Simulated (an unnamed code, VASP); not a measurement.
# Cross-check of SrB6 between VASP and the unnamed code

Aim: how closely do two programs agree when they are given the same cell, functional and k mesh?

Calculated with the unnamed code; plane waves, with VASP 6.6.1 beside it; band structure at HSE06.

The database entry behind the starting cell differs from later determinations by our own check (about 0.2 % short, old inner coordinate), so it need not match the best structure at ambient conditions.

### 1. Starting point

Symmetry: Pm-3m, No. 221, cubic system. Conventional cell: a = 4.190 Å, b = 4.190 Å, c = 4.190 Å, α = 90.00°, β = 90.00°, γ = 90.00°. Nearest to Sr lie 24 B at 3.09 Å. Nearest to B lie 6 B at 1.73 to 2.46 Å and 4 Sr at 3.09 Å. Farther neighbours are not listed.

Structure file:

```cif
data_structure
_symmetry_space_group_name_H-M 'P 1'
_symmetry_Int_Tables_number 1
_cell_length_a 4.1900
_cell_length_b 4.1900
_cell_length_c 4.1900
_cell_angle_alpha 90.000
_cell_angle_beta 90.000
_cell_angle_gamma 90.000
_cell_volume 73.56
loop_
_atom_site_label
_atom_site_type_symbol
_atom_site_fract_x
_atom_site_fract_y
_atom_site_fract_z
_atom_site_occupancy
Sr1 Sr 0.00000 0.00000 0.00000 1
B2 B 0.50000 0.50000 0.20700 1
B3 B 0.50000 0.50000 0.79300 1
B4 B 0.20700 0.50000 0.50000 1
B5 B 0.79300 0.50000 0.50000 1
B6 B 0.50000 0.20700 0.50000 1
B7 B 0.50000 0.79300 0.50000 1
```

### 2. VASP: band structure, HSE06

Levels along a path test the potential and the projectors away from the mesh points.

Lines of VASP's logs that name or quote its potential files are left out.

The run reads the wave functions of an earlier VASP run, which isn't shown here.

Input file INCAR:

```
SYSTEM = SrB6
PREC = Accurate
ENCUT = 420
EDIFF = 1E-06
NELM = 100
ISMEAR = 0
SIGMA = 0.02
LREAL = .FALSE.
ALGO = Normal
LHFCALC = .TRUE.
AEXX = 0.25
GGA = PE
HFSCREEN = 0.2
LASPH = .TRUE.
NBANDS = 21
PRECFOCK = Fast
LORBIT = 11
LWAVE = .FALSE.
LCHARG = .FALSE.
KPAR = 2
```

Input file POSCAR:

```
SrB6
1.0
    4.1900000000      0.0000000000      0.0000000000
    0.0000000000      4.1900000000      0.0000000000
    0.0000000000      0.0000000000      4.1900000000
Sr B
1 6
Direct
    0.0000000000      0.0000000000      0.0000000000
    0.5000000000      0.5000000000      0.2070000000
    0.5000000000      0.5000000000      0.7930000000
    0.2070000000      0.5000000000      0.5000000000
    0.7930000000      0.5000000000      0.5000000000
    0.5000000000      0.2070000000      0.5000000000
    0.5000000000      0.7930000000      0.5000000000
```

Input file KPOINTS:

```
Automatic mesh
0
Gamma
3 3 3
0 0 0
```

Input file KPOINTS_OPT:

```
Line mode
6
Line-mode
Reciprocal
  0.00000000   0.00000000   0.00000000 GAMMA
  0.00000000   0.50000000   0.00000000 X

  0.00000000   0.50000000   0.00000000 X
  0.50000000   0.50000000   0.00000000 M

  0.50000000   0.50000000   0.00000000 M
  0.00000000   0.00000000   0.00000000 GAMMA

  0.00000000   0.00000000   0.00000000 GAMMA
  0.50000000   0.50000000   0.50000000 R

  0.50000000   0.50000000   0.50000000 R
  0.00000000   0.50000000   0.00000000 X

  0.50000000   0.50000000   0.00000000 M
  0.50000000   0.50000000   0.50000000 R
```

Potentials, in the order of the species: Sr_sv and B (PBE family, release 64).

On the command line:

```sh
> mpirun -np 8 vasp_std
```

Numbers of over 12 decimals in the logs are rounded to 6 here.

Log:

```text
[banner, memory and clock lines left out]
running    8 mpi-ranks, on    1 nodes
 distrk:  each k-point on    4 cores,    2 groups
 distr:  one band on    1 cores,    4 groups

 POSCAR found type information on POSCAR SrB
 POSCAR found :  2 types and       7 ions
|                                                                             |
|           W    W    AA    RRRRR   N    N  II  N    N   GGGG   !!!           |
|           W    W   A  A   R    R  NN   N  II  NN   N  G    G  !!!           |
|           W    W  A    A  R    R  N N  N  II  N N  N  G       !!!           |
|           W WW W  AAAAAA  RRRRR   N  N N  II  N  N N  G  GGG   !            |
|           WW  WW  A    A  R   R   N   NN  II  N   NN  G    G                |
|           W    W  A    A  R    R  N    N  II  N    N   GGGG   !!!           |
|                                                                             |
|     For optimal performance we recommend to set                             |
|       NCORE = 2 up to number-of-cores-per-socket                            |
|     NCORE specifies how many cores store one orbital (NPAR=cpu/NCORE).      |
|     This setting can greatly improve the performance of VASP for DFT.       |
|     The default, NCORE=1 might be grossly inefficient on modern             |
|     multi-core architectures or massively parallel machines. Do your        |
|     Unfortunately you need to use the default for GW and RPA                |
|     calculations (for HF NCORE is supported but not extensively tested      |
|     yet).                                                                   |
|                                                                             |

 LDA part: xc-table for (Slater+PW92), standard interpolation
|                                                                             |
|           W    W    AA    RRRRR   N    N  II  N    N   GGGG   !!!           |
|           W    W   A  A   R    R  NN   N  II  NN   N  G    G  !!!           |
|           W    W  A    A  R    R  N N  N  II  N N  N  G       !!!           |
|           W WW W  AAAAAA  RRRRR   N  N N  II  N  N N  G  GGG   !            |
|           WW  WW  A    A  R   R   N   NN  II  N   NN  G    G                |
|           W    W  A    A  R    R  N    N  II  N    N   GGGG   !!!           |
|                                                                             |
|     The number of bands has been changed from the values supplied in        |
|     The orbitals not found in the WAVECAR file will be initialized with     |
|     random numbers, which is usually adequate. For correlated               |
|     calculations, however, you should redo the groundstate calculation.     |
|     I found NBANDS = 21. Now, NBANDS = 24.                                  |
|                                                                             |

 found WAVECAR, reading the header
  number of bands has changed, file:    21 present:    24
  trying to continue reading WAVECAR, but it might fail
 POSCAR, INCAR and KPOINTS ok, starting setup
 FFT: planning ... GRIDC
 FFT: planning ... GRID_SOFT
 FFT: planning ... GRID
 reading WAVECAR
 random initialization beyond band           21
 the WAVECAR file was read successfully
 initial charge from wavefunction
 entering main loop
       N       E                     dE             d eps       ncg     rms          rms(c)
DAV:   1    -0.493595179086E+02   -0.49360E+02   -0.59841E-01   192   0.546E+00    0.223E+00
DAV:   2    -0.493678109536E+02   -0.82930E-02   -0.64625E-02   224   0.180E+00    0.159E+00
DAV:   3    -0.493657071738E+02    0.21038E-02   -0.34056E-03   256   0.339E-01    0.869E-01
DAV:   4    -0.493651277312E+02    0.57944E-03   -0.10093E-03   248   0.163E-01    0.431E-01
DAV:   5    -0.493649864555E+02    0.14128E-03   -0.19975E-04   288   0.790E-02    0.220E-01
DAV:   6    -0.493649428112E+02    0.43644E-04   -0.41043E-05   280   0.366E-02    0.121E-01
DAV:   7    -0.493649286310E+02    0.14180E-04   -0.10061E-05   264   0.196E-02    0.691E-02
DAV:   8    -0.493649246034E+02    0.40276E-05   -0.28458E-06   224   0.112E-02    0.401E-02
DAV:   9    -0.493649234093E+02    0.11941E-05   -0.81373E-07   160   0.646E-03    0.238E-02
DAV:  10    -0.493649231261E+02    0.28322E-06   -0.40292E-07   168   0.432E-03
   1 F= -.49364923E+02 E0= -.49364923E+02  d E =-.891260E-21
 Start KPOINTS_OPT (optional k-point list driver)
k-point batch [1-4\36]
       N       E                     dE             ncg
DAV:   1    -0.256483893530E+03   -0.77628E+03      192
DAV:   2    -0.713150365635E+03   -0.45667E+03      248
DAV:   3    -0.749644987547E+03   -0.36495E+02      272
DAV:   4    -0.750400688040E+03   -0.75570E+00      256
DAV:   5    -0.750418828630E+03   -0.18141E-01      264
DAV:   6    -0.750419185343E+03   -0.35671E-03      264
DAV:   7    -0.750419191767E+03   -0.64245E-05      240
DAV:   8    -0.750419191834E+03   -0.66662E-07      168
[...]
k-point batch [33-36\36]
       N       E                     dE             ncg
DAV:   1    -0.287141104752E+03   -0.39623E+04      192
DAV:   2    -0.732011688592E+03   -0.44487E+03      248
DAV:   3    -0.764581935740E+03   -0.32570E+02      320
DAV:   4    -0.765312960632E+03   -0.73102E+00      288
DAV:   5    -0.765324789501E+03   -0.11829E-01      280
DAV:   6    -0.765324938964E+03   -0.14946E-03      280
DAV:   7    -0.765324940568E+03   -0.16038E-05      216
DAV:   8    -0.765324940585E+03   -0.16948E-07      208
```

From OUTCAR (step 2):

```text
ion  position               nearest neighbor table
   1  0.000  0.000  0.000-   2 3.09   3 3.09   4 3.09   5 3.09   6 3.09   7 3.09   4 3.09   5 3.09
                             6 3.09   7 3.09   2 3.09   3 3.09   4 3.09   5 3.09   4 3.09   5 3.09
   2  0.500  0.500  0.207-   3 1.73   4 1.74   5 1.74   6 1.74   7 1.74   1 3.09   1 3.09   1 3.09
                             1 3.09
   3  0.500  0.500  0.793-   2 1.73   4 1.74   5 1.74   6 1.74   7 1.74   1 3.09   1 3.09   1 3.09
                             1 3.09
   4  0.207  0.500  0.500-   5 1.73   3 1.74   2 1.74   6 1.74   7 1.74   1 3.09   1 3.09   1 3.09
                             1 3.09
   5  0.793  0.500  0.500-   4 1.73   3 1.74   2 1.74   6 1.74   7 1.74   1 3.09   1 3.09   1 3.09
                             1 3.09
   6  0.500  0.207  0.500-   7 1.73   3 1.74   4 1.74   5 1.74   2 1.74   1 3.09   1 3.09   1 3.09
                             1 3.09
   7  0.500  0.793  0.500-   6 1.73   3 1.74   4 1.74   5 1.74   2 1.74   1 3.09   1 3.09   1 3.09
                             1 3.09

  LATTYP: Found a simple cubic cell.
 ALAT       =     4.1900000000

 Subroutine GETGRP returns: Found 48 space group operations
 (whereof 48 operations were pure point group operations)

The static configuration has the point symmetry O_h .

 Found      4 irreducible k-points:

   k-points           NKPTS =      4   k-points in BZ     NKDIM =     27   number of bands    NBANDS=     24

   dimension x,y,z NGX =    28 NGY =   28 NGZ =   28
   dimension x,y,z NGXF=    56 NGYF=   56 NGZF=   56

   ENCUT  =  420.0 eV  30.87 Ry    5.56 a.u.   7.00  7.00  7.00*2*pi/ulx,y,z

   NELECT =      28.0000    total number of electrons

 k-points in reciprocal lattice and weights: Automatic mesh
   0.00000000  0.00000000  0.00000000       0.037
   0.33333333  0.00000000  0.00000000       0.222
   0.33333333  0.33333333  0.00000000       0.444
   0.33333333  0.33333333  0.33333333       0.296

  exchange ACFDT corr.  =         0.00000000  see jH, gK, PRB 81, 115126

 average (electrostatic) potential at core
       1 -31.9850       2 -23.6952       3 -23.6952       4 -23.6952       5 -23.6952
       6 -23.6952       7 -23.6952

 E-fermi :   3.9542

 k-point     1 :       0.0000    0.0000    0.0000
  band No.  band energies     occupation
    ...
     10      -1.7391      2.00000
     11      -1.7391      2.00000
     12       3.5528      2.00000
     13       3.5528      2.00000
     14       3.5528      2.00000
     15       7.8322      0.00000
     16       7.8322      0.00000
     17       7.8322      0.00000
     18       9.0869      0.00000
     19       9.0869      0.00000
    ...

 k-point     2 :       0.3333    0.0000    0.0000
  band No.  band energies     occupation
    ...
     10      -1.4235      2.00000
     11       1.2845      2.00000
     12       2.0438      2.00000
     13       2.0438      2.00000
     14       3.8238      2.00000
     15       5.1498      0.00000
     16       8.7159      0.00000
     17       8.7159      0.00000
     18       9.5750      0.00000
     19      10.4339      0.00000
    ...

 k-point     3 :       0.3333    0.3333    0.0000
  band No.  band energies     occupation
    ...
     10       0.0351      2.00000
     11       1.3642      2.00000
     12       1.5244      2.00000
     13       1.6633      2.00000
     14       2.0791      2.00000
     15       7.3144      0.00000
     16       7.5757      0.00000
     17      10.3744      0.00000
     18      10.8919      0.00000
     19      11.5693      0.00000
    ...

  energy-cutoff  :      420.00
  volume of cell :       73.56
      direct lattice vectors                 reciprocal lattice vectors
     4.190000000  0.000000000  0.000000000     0.238663484  0.000000000  0.000000000
     0.000000000  4.190000000  0.000000000     0.000000000  0.238663484  0.000000000
     0.000000000  0.000000000  4.190000000     0.000000000  0.000000000  0.238663484

 POSITION                                       TOTAL-FORCE (eV/Angst)
 -----------------------------------------------------------------------------------
      0.00000      0.00000      0.00000        -0.000000     -0.000000      0.000000
      2.09500      2.09500      0.86733        -0.000000     -0.000000     -0.538107
      2.09500      2.09500      3.32267         0.000000     -0.000000      0.538107
      0.86733      2.09500      2.09500        -0.538107     -0.000000      0.000000
      3.32267      2.09500      2.09500         0.538107     -0.000000      0.000000
      2.09500      0.86733      2.09500         0.000000     -0.538107      0.000000
      2.09500      3.32267      2.09500        -0.000000      0.538107      0.000000
 -----------------------------------------------------------------------------------
    total drift:                               -0.000003     -0.000006      0.000002

  FREE ENERGIE OF THE ION-ELECTRON SYSTEM (eV)
  ---------------------------------------------------
  free  energy   TOTEN  =       -49.3649231261 eV

  energy  without entropy=      -49.3649231261  energy(sigma->0) =      -49.36492313

 total charge
# of ion       s       p       d       tot
------------------------------------------
    1        1.996   5.827   0.189   8.013
    2        0.700   1.363   0.000   2.063
    3        0.700   1.363   0.000   2.063
    4        0.700   1.363   0.000   2.063
    5        0.700   1.363   0.000   2.063
    6        0.700   1.363   0.000   2.063
    7        0.700   1.363   0.000   2.063
--------------------------------------------------
tot          6.195  14.008   0.189  20.392

[... 1 further part left out ...]
```

[end of part 1 of 2]

[Lines on the potential files, build, host, timing and source positions are cut from VASP's logs without a mark.]

[Logs are printed without paths, hosts, clocks, repeated set-up lines and the standing remarks that a program may print on its own settings, such as how far it seeks lower states.]

[Hosts, paths, dates, database ids (printed as entryN), source tags and the programs' standing remarks are cut or masked in the printed files.]
